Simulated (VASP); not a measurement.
# CdGaO2 (R-3m) in VASP: notebook

The runs below take CdGaO2 through single point, with PBE.

All numbers are computed with VASP 6.6.1; they aren't measurements. Logs are shortened: lines on timing, memory, paths and dates and some standing lists are left out, and cuts for length are marked.

## Step 1: The cell of the first run

The structure is trigonal, space group R-3m (No. 166). The conventional cell has a = 3.054 Å, b = 3.054 Å, c = 20.527 Å, α = 90.00°, β = 90.00°, γ = 120.00°. Within 2.7 Å of Ga (site symmetry -3m) lie 6 O at 2.03 Å. Within 3.2 Å of Cd (site symmetry -3m) lie 2 O at 2.41 Å and 6 Cd at 3.05 Å. Within 2.7 Å of O (site symmetry 3m) lie 3 Ga at 2.03 Å and 1 Cd at 2.41 Å and 3 O at 2.69 Å.

## Step 2: Single point, PBE (Hg replaced by Cd, lengths x 1.019, strained)

Contents of INCAR:

```
SYSTEM = CdGaO2
  PREC = Accurate
  ENCUT = 520
  EDIFF = 1E-6
  ISMEAR = 0
  SIGMA = 0.1
  LREAL = .FALSE.
  LASPH = .TRUE.
  NELM = 100
  ALGO = Normal
  ISIF = 2
  LWAVE = .FALSE.
  LCHARG = .TRUE.
  GGA = PE
  LELF = .TRUE.
  LVHAR = .TRUE.
  NBANDS = 26
```

Contents of KPOINTS:

```
Automatic mesh
0
G
  6 6 6
  0 0 0
```

Contents of POSCAR:

```
CdGaO2
1.0
    1.5267877148      0.8814912981      6.8423720903
   -1.5267877148      0.8814912981      6.8423720903
    0.0000000000     -1.7629825962      6.8423720903
Ga Cd O
1 1 2
Direct
    0.5000000000      0.5000000000      0.5000000000
    0.0000000000      0.0000000000      0.0000000000
    0.8828090000      0.8828090000      0.8828090000
    0.1171910000      0.1171910000      0.1171910000
```

Potentials or basis: VASP PAW PBE potentials, release 64 (Ga_d, Cd, O).

On the command line:

```
cat potpaw_PBE.64/Ga_d/POTCAR potpaw_PBE.64/Cd/POTCAR potpaw_PBE.64/O/POTCAR > POTCAR
mpirun -np 1 vasp_std > vasp.out
```

OUTCAR:

```text
SYSTEM = CdGaO2
   PREC = Accurate
   ENCUT = 520
   EDIFF = 1E-6
   ISMEAR = 0
   LREAL = .FALSE.
   LASPH = .TRUE.
   NELM = 100
   ISIF = 2
   GGA = PE

 ion  position               nearest neighbor table
   1  0.500  0.500  0.500-   4 2.03   3 2.03   4 2.03   4 2.03   3 2.03   3 2.03
   2  0.000  0.000  0.000-   3 2.41   4 2.41
   3  0.883  0.883  0.883-   1 2.03   1 2.03   1 2.03   2 2.41
   4  0.117  0.117  0.117-   1 2.03   1 2.03   1 2.03   2 2.41

  LATTYP: Found a trigonal (rhomboedric) cell.
 ALAT       =     7.0658448509
 COS(alpha) =     0.9066188722

  Lattice vectors:

 A1 = (   1.5267877148,   0.8814912981,   6.8423720903)
 A2 = (  -1.5267877148,   0.8814912981,   6.8423720903)
 A3 = (   0.0000000000,  -1.7629825962,   6.8423720903)

Analysis of symmetry for initial positions (statically):
=====================================================================
 Subroutine PRICEL returns:
 Original cell was already a primitive cell.

 Routine SETGRP: Setting up the symmetry group for a
 trigonal (rhombohedral) supercell.

 Subroutine GETGRP returns: Found 12 space group operations
 (whereof 12 operations were pure point group operations)
 out of a pool of 12 trial point group operations.

The static configuration has the point symmetry D_3d.

Analysis of symmetry for dynamics (positions and initial velocities):
=====================================================================
 Subroutine PRICEL returns:
 Original cell was already a primitive cell.

 Routine SETGRP: Setting up the symmetry group for a
 trigonal (rhombohedral) supercell.

 Subroutine GETGRP returns: Found 12 space group operations
 (whereof 12 operations were pure point group operations)
 out of a pool of 12 trial point group operations.

The dynamic configuration has the point symmetry D_3d.

 Subroutine INISYM returns: Found 12 space group operations
 (whereof 12 operations are pure point group operations),
 and found     1 'primitive' translations

----------------------------------------------------------------------------------------

                                     Primitive cell

  volume of cell :      55.2528

  direct lattice vectors                    reciprocal lattice vectors
     1.526787715  0.881491298  6.842372090     0.327484951  0.189073525  0.048716049
    -1.526787715  0.881491298  6.842372090    -0.327484951  0.189073525  0.048716049
     0.000000000 -1.762982596  6.842372090     0.000000000 -0.378147049  0.048716049

  length of vectors
     7.065844851  7.065844851  7.065844851     0.381272139  0.381272139  0.381272139

  position of ions in fractional coordinates (direct lattice)
     0.500000000  0.500000000  0.500000000
     0.000000000  0.000000000  0.000000000
     0.882809000  0.882809000  0.882809000
     0.117191000  0.117191000  0.117191000

  ion indices of the primitive-cell ions
   primitive index   ion index
                 1           1
                 2           2
                 3           3
                 4           4

----------------------------------------------------------------------------------------

 KPOINTS: Automatic mesh

Automatic generation of k-mesh.
 Grid dimensions read from file:
 generate k-points for:    6    6    6

 Generating k-lattice:

  Cartesian coordinates                     Fractional coordinates (reciprocal lattice)
     0.054580825  0.031512254  0.008119341     0.166666667 -0.000000000 -0.000000000
    -0.054580825  0.031512254  0.008119341    -0.000000000  0.166666667 -0.000000000
     0.000000000 -0.063024508  0.008119341    -0.000000000 -0.000000000  0.166666667

  Length of vectors
     0.063545357  0.063545357  0.063545357

  Shift w.r.t. Gamma in fractional coordinates (k-lattice)
     0.000000000  0.000000000  0.000000000

 Subroutine IBZKPT returns following result:
 ===========================================

 Found     32 irreducible k-points:

 Following reciprocal coordinates:
            Coordinates               Weight
  0.000000  0.000000  0.000000      1.000000
  0.166667 -0.000000  0.000000      6.000000
  0.333333 -0.000000  0.000000      6.000000
  0.500000 -0.000000  0.000000      3.000000
  0.166667  0.166667  0.000000      6.000000
  0.333333  0.166667  0.000000     12.000000
[... 16 lines left out ...]
  0.500000  0.500000  0.166667      6.000000
 -0.333333  0.500000  0.166667     12.000000
 [... further k-points ...]
   k-points           NKPTS =     32   k-points in BZ     NKDIM =     32   number of bands    NBANDS=     26
   number of dos      NEDOS =    301   number of ions     NIONS =      4
   total plane-waves  NPLWV = 157464
   dimension x,y,z NGX =    54 NGY =   54 NGZ =   54
   dimension x,y,z NGXF=   108 NGYF=  108 NGZF=  108
   ions per type =               1   1   2
   NGX,Y,Z   is equivalent  to a cutoff of  12.71, 12.71, 12.71 a.u.
   NGXF,Y,Z  is equivalent  to a cutoff of  25.41, 25.41, 25.41 a.u.
 SYSTEM =  CdGaO2
   PREC   = accura    normal or accurate (medium, high low for compatibility)
   ISTART =      0    job   : 0-new  1-cont  2-samecut
   ICHARG =      2    charge: 1-file 2-atom 10-const
   ISPIN  =      1    spin polarized calculation?
   LNONCOLLINEAR =      F non collinear calculations
   LSORBIT =      F    spin-orbit coupling
   LASPH  =      T    aspherical Exc in radial PAW
   ENCUT  =  520.0 eV  38.22 Ry    6.18 a.u.  13.14 13.14 13.14*2*pi/ulx,y,z
   NELM   =    100;   NELMIN=  2; NELMDL= -5     # of ELM steps
   EDIFF  = 0.1E-05   stopping-criterion for ELM
   LREAL  =      F    real-space projection
   EDIFFG = 0.1E-04   stopping-criterion for IOM
   NSW    =      0    number of steps for IOM
   IBRION =     -1    ionic relax: 0-MD 1-quasi-New 2-CG
   NFREE  =      0    steps in history (QN), initial steepest desc. (CG)
   ISIF   =      2    stress and relaxation
   ISYM   =      2    0-nonsym 1-usesym 2-fastsym
   POTIM  = 0.5000    time-step for ionic-motion
   TEBEG  =    0.0;   TEEND  =   0.0 temperature during run
   PSTRESS=    0.0 pullay stress
   NELECT =      37.0000    total number of electrons
   NUPDOWN=      -1.0000    fix difference up-down
   EMIN   =  10.00;   EMAX   =-10.00  energy-range for DOS
   EFERMI =   0.00;   METHOD = LEGACY
   ISMEAR =     0;   SIGMA  =   0.10  broadening in eV -4-tet -1-fermi 0-gaus
   EFERMI_NEDOS =   21; number of points for ismear=-14 and -15
   IALGO  =     38    algorithm
   IMIX   =      4    mixing-type and parameters
     AMIX     =   0.40;   BMIX     =  1.00
     AMIX_MAG =   1.60;   BMIX_MAG =  1.00
  volume/ion in A,a.u.               =      13.81        93.22
  Fermi-wavevector in a.u.,A,eV,Ry     =   1.432267  2.706591 27.910823  2.051388
  Thomas-Fermi vector in A             =   2.551913
   LORBIT       =      0    0 simple, 1 ext, 2 COOP (PROOUT), +10 PAW based schemes
   GGA     = PE    functional components
   LHFCALC =     F    Hartree Fock is set to
   AEXX    =    0.0000 exact exchange contribution
   IVDW    =     0    specifies the selected vdW correction
   LEPSILON=     F    determine dielectric tensor
   LRPA    =     F    only Hartree local field effects (RPA)
 non-spin polarized calculation
 Gauss-broadening in eV      SIGMA  =   0.10
  energy-cutoff  :      520.00
  volume of cell :       55.25
 maximum number of plane-waves:      1506
 NGX is ok and might be reduce to    54
   NGX = 27   NGY = 27   NGZ = 27

 number of electron      37.0000007 magnetization

 Free energy of the ion-electron system (eV)
  ---------------------------------------------------
  ext. energy  EPLUGINS =         0.00000000
  ---------------------------------------------------
  free energy    TOTEN  =       -18.52895507 eV

  energy without entropy =      -18.52326740  energy(sigma->0) =      -18.52611123

 E-fermi :   2.9150     XC(G=0): -10.9299

 val. band max:        2.8917367786   @ k =   0.5000   0.5000   0.5000
 cond. band min:       3.0422362369   @ k =   0.5000  -0.0000   0.0000
 fundamental gap:      0.1504994583
 Fermi energy:         2.9150367519

 k-point     1 :       0.0000    0.0000    0.0000
  band No.  band energies     occupation
      1     -15.9263      2.00000
      2     -14.1613      2.00000
      3     -10.4100      2.00000
      4     -10.4100      2.00000
      5     -10.3189      2.00000
      6     -10.1591      2.00000
[... 18 lines left out ...]
     25      16.9298      0.00000
     26      18.3100      0.00000

 k-point     2 :       0.1667   -0.0000    0.0000
  band No.  band energies     occupation
      1     -15.6569      2.00000
      2     -14.2149      2.00000
      3     -10.3620      2.00000
      4     -10.2973      2.00000
      5     -10.2682      2.00000
      6     -10.1593      2.00000
[... 18 lines left out ...]
     25      15.6724      0.00000
     26      16.8102      0.00000

 k-point     3 :       0.3333   -0.0000    0.0000
  band No.  band energies     occupation
      1     -15.0303      2.00000
      2     -14.3362      2.00000
      3     -10.3156      2.00000
      4     -10.3123      2.00000
      5     -10.1847      2.00000
      6     -10.1080      2.00000
[... 18 lines left out ...]
     25      14.4510      0.00000
     26      15.2806      0.00000

 k-point     4 :       0.5000   -0.0000    0.0000
  band No.  band energies     occupation
      1     -14.5608      2.00000
      2     -14.5031      2.00000
      3     -10.3536      2.00000
      4     -10.3121      2.00000
      5     -10.1470      2.00000
      6     -10.0547      2.00000
[... 18 lines left out ...]
     25      13.5419      0.00000
     26      15.0816      0.00000
[... 496 lines left out ...]
      1     -14.6698      2.00000
      2     -14.4016      2.00000
      3     -10.2999      2.00000
      4     -10.2385      2.00000
      5     -10.1637      2.00000
      6     -10.0536      2.00000
[... 18 lines left out ...]
     25      14.2783      0.00000
     26      14.4546      0.00000

 k-point    23 :       0.5000    0.5000    0.1667
  band No.  band energies     occupation
      1     -15.0128      2.00000
      2     -14.3568      2.00000
      3     -10.3166      2.00000
      4     -10.3124      2.00000
      5     -10.1839      2.00000
      6     -10.1080      2.00000
[... 18 lines left out ...]
     25      14.3478      0.00000
     26      15.0295      0.00000

 k-point    24 :      -0.3333    0.5000    0.1667
  band No.  band energies     occupation
      1     -14.6451      2.00000
      2     -14.4277      2.00000
      3     -10.3001      2.00000
      4     -10.2379      2.00000
      5     -10.1630      2.00000
      6     -10.0526      2.00000
[... 18 lines left out ...]
     25      14.0626      0.00000
     26      14.6943      0.00000

 [... further k-points ...]

------------------------ aborting loop because EDIFF is reached ----------------------------------------

  FORCE on cell =-STRESS in cart. coord.  units (eV):
  Direction    XX          YY          ZZ          XY          YZ          ZX
  --------------------------------------------------------------------------------------
  -------------------------------------------------------------------------------------
  Total       -0.0058534     -0.0058534     -2.3987502      0.0000000      0.0000000      0.0000000
  in kB       -0.1697332     -0.1697332    -69.5570227      0.0000000      0.0000000      0.0000000
  external PRESSURE =     -23.2988297 kB  Pullay stress =       0.0000000 kB

 VOLUME and BASIS-vectors are now :
 -----------------------------------------------------------------------------
  energy-cutoff  :      520.00
  volume of cell :       55.25
      direct lattice vectors                 reciprocal lattice vectors
     1.526787715  0.881491298  6.842372090     0.327484951  0.189073525  0.048716049
    -1.526787715  0.881491298  6.842372090    -0.327484951  0.189073525  0.048716049
     0.000000000 -1.762982596  6.842372090     0.000000000 -0.378147049  0.048716049

 POSITION                                       TOTAL-FORCE (eV/Angst)
 -----------------------------------------------------------------------------------
      0.00000      0.00000     10.26356         0.000000      0.000000      0.000000
      0.00000      0.00000      0.00000        -0.000000      0.000000      0.000000
      0.00000      0.00000     18.12152        -0.000000      0.000000      0.396279
      0.00000      0.00000      2.40559        -0.000000     -0.000000     -0.396279
 -----------------------------------------------------------------------------------
    total drift:                                0.000000      0.000000      0.000000

  FREE ENERGIE OF THE ION-ELECTRON SYSTEM (eV)
  ---------------------------------------------------
  free  energy   TOTEN  =       -18.5289550652 eV

  energy  without entropy=      -18.5232674043  energy(sigma->0) =      -18.52611123
```

Run time: 3.3 min. Hardware: 1 thread of Intel Xeon Platinum 8488C (Sapphire Rapids), shared host; peak memory 0.4 GiB.

Results:

* Free energy: -18.5290 eV
* Pressure: -2.3 GPa
* Largest force: 0.396 eV/Å
* Band gap on the k mesh: zero (an odd number of electrons rules out a gap without spin polarisation)

Forces on the atoms (eV/Å):
```
Ga   0.000  0.000  0.000
Cd   0.000  0.000  0.000
O    0.000  0.000  0.396
O    0.000  0.000 -0.396
```

Stress tensor (GPa, compression positive):
```
-0.02  0.00  0.00
 0.00 -0.02  0.00
 0.00  0.00 -6.96
```

Levels at points of the mesh, in eV from the Fermi level:
```tsv
k point	band 16	band 17	band 18	band 19	band 20	band 21	band 22	band 23
(0.00, 0.00, 0.00)	-1.46	-1.46	-1.23	-1.23	4.04	4.31	7.49	12.33
(0.50, 0.00, 0.00)	-2.64	-1.85	-1.10	0.13	2.27	5.76	8.54	9.57
(0.50, 0.50, 0.00)	-2.79	-1.97	-1.04	0.33	2.70	5.88	6.94	9.61
(0.50, 0.50, 0.50)	-1.42	-1.26	-1.26	-0.02	1.80	6.32	6.69	12.36
```

Caveat: the k points lie up to 0.40 Å⁻¹ apart, too coarse for converged energies and pressures of a metal; the cell differs from its parent crystal (Hg replaced by Cd, lengths x 1.019, strained); an odd number of electrons without spin polarisation forces a metal; a magnetic or distorted state may lie lower.

## Step 3: Single point, PBE (Hg replaced by Cd, lengths x 1.019, strained)

Contents of INCAR:

```
PREC = Accurate
ENCUT = 520
EDIFF = 1E-7
ISMEAR = 0
SIGMA = 0.1
LREAL = F
LASPH = T
NELM = 100
ALGO = Normal
ISIF = 2
LWAVE = F
LCHARG = F
GGA = PE
NBANDS = 26
```

Contents of KPOINTS:

```
Automatic mesh
0
Gamma
  15 15 15
```

POSCAR is that of step 2.

Potentials or basis: VASP PAW PBE potentials, release 64 (Ga_d, Cd, O).

On the command line:

```
cat potpaw_PBE.64/Ga_d/POTCAR potpaw_PBE.64/Cd/POTCAR potpaw_PBE.64/O/POTCAR > POTCAR
mpirun -np 1 vasp_std > vasp.out
```

It took 43 min on 1 thread of Intel Xeon Platinum 8488C (Sapphire Rapids), shared host; peak memory 0.77 GiB.

It converged, with:

* Free energy: -18.5275 eV
* Pressure: -2.5 GPa
* Largest force: 0.377 eV/Å
* Band gap on the k mesh: zero (an odd number of electrons rules out a gap without spin polarisation)

Forces on the atoms (eV/Å):
```
Ga   0.000  0.000  0.000
Cd   0.000  0.000  0.000
O    0.000  0.000  0.377
O    0.000  0.000 -0.377
```

Stress tensor (GPa, compression positive):
```
-0.30  0.00  0.00
 0.00 -0.30  0.00
 0.00  0.00 -6.94
```

Levels at points of the mesh, in eV from the Fermi level:
```
           k point  band 15  band 16  band 17  band 18  band 19  band 20  band 21  band 22  band 23  band 24
(0.00, 0.00, 0.00)    -2.53    -1.45    -1.45    -1.22    -1.22     4.05     4.37     7.53    12.35    12.35
```

Caveat: the cell differs from its parent crystal (Hg replaced by Cd, lengths x 1.019, strained); the stress differs along the axes, from -7 to -0 GPa; an odd number of electrons without spin polarisation forces a metal; a magnetic or distorted state may lie lower.

The gap in the log of VASP goes by the Fermi energy; the results here count the filled bands.